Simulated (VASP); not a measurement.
CrClO, 6 atoms in the cell. Symmetry: Pmmn, No. 59, orthorhombic system. Conventional cell: a = 3.190 Å, b = 3.867 Å, c = 7.952 Å, α = 90.00°, β = 90.00°, γ = 90.00°. Around Cr (site symmetry mm2) lie 4 O at 1.98 to 2.03 Å. Cl (site symmetry mm2) has 2 Cr at 2.32 Å as nearest neighbours. Around O (site symmetry mm2) lie 4 Cr at 1.98 to 2.03 Å. The cell is a database's computed one.

```yaml
Program: VASP 6.6.1
Task: single point
Functional: PBE
Potentials_or_basis: VASP PAW PBE potentials, release 64 (Cr_pv, Cl, O)
Cutoff: 520 eV
k_mesh: 6 × 4 × 2
Occupations: gaussian, width 0.1 eV
Spin: collinear spin, typed start
Starting_moments: "[3.0, 3.0, 0.0, 0.0, 0.0, 0.0] μB"
Dipole_correction: no
Further_INCAR_settings: ALGO = Normal; EDIFF = 1e-06; NBANDS = 38
```

Potentials or basis: VASP PAW PBE potentials, release 64 (Cr_pv, Cl, O).

The run is started by

```console
$ cat potpaw_PBE.64/Cr_pv/POTCAR potpaw_PBE.64/Cl/POTCAR potpaw_PBE.64/O/POTCAR > POTCAR
$ mpirun -np 1 vasp_std > vasp.out
```

Hardware: 1 thread of AMD EPYC 9R14 (Zen 4), on a shared host.

Task: Estimate the wall time of this run.

Result: Run time: 110 s on 1 thread of AMD EPYC 9R14 (Zen 4) (shared host), peak memory 0.28 GiB. Counts: scf iterations 18, k points 24.
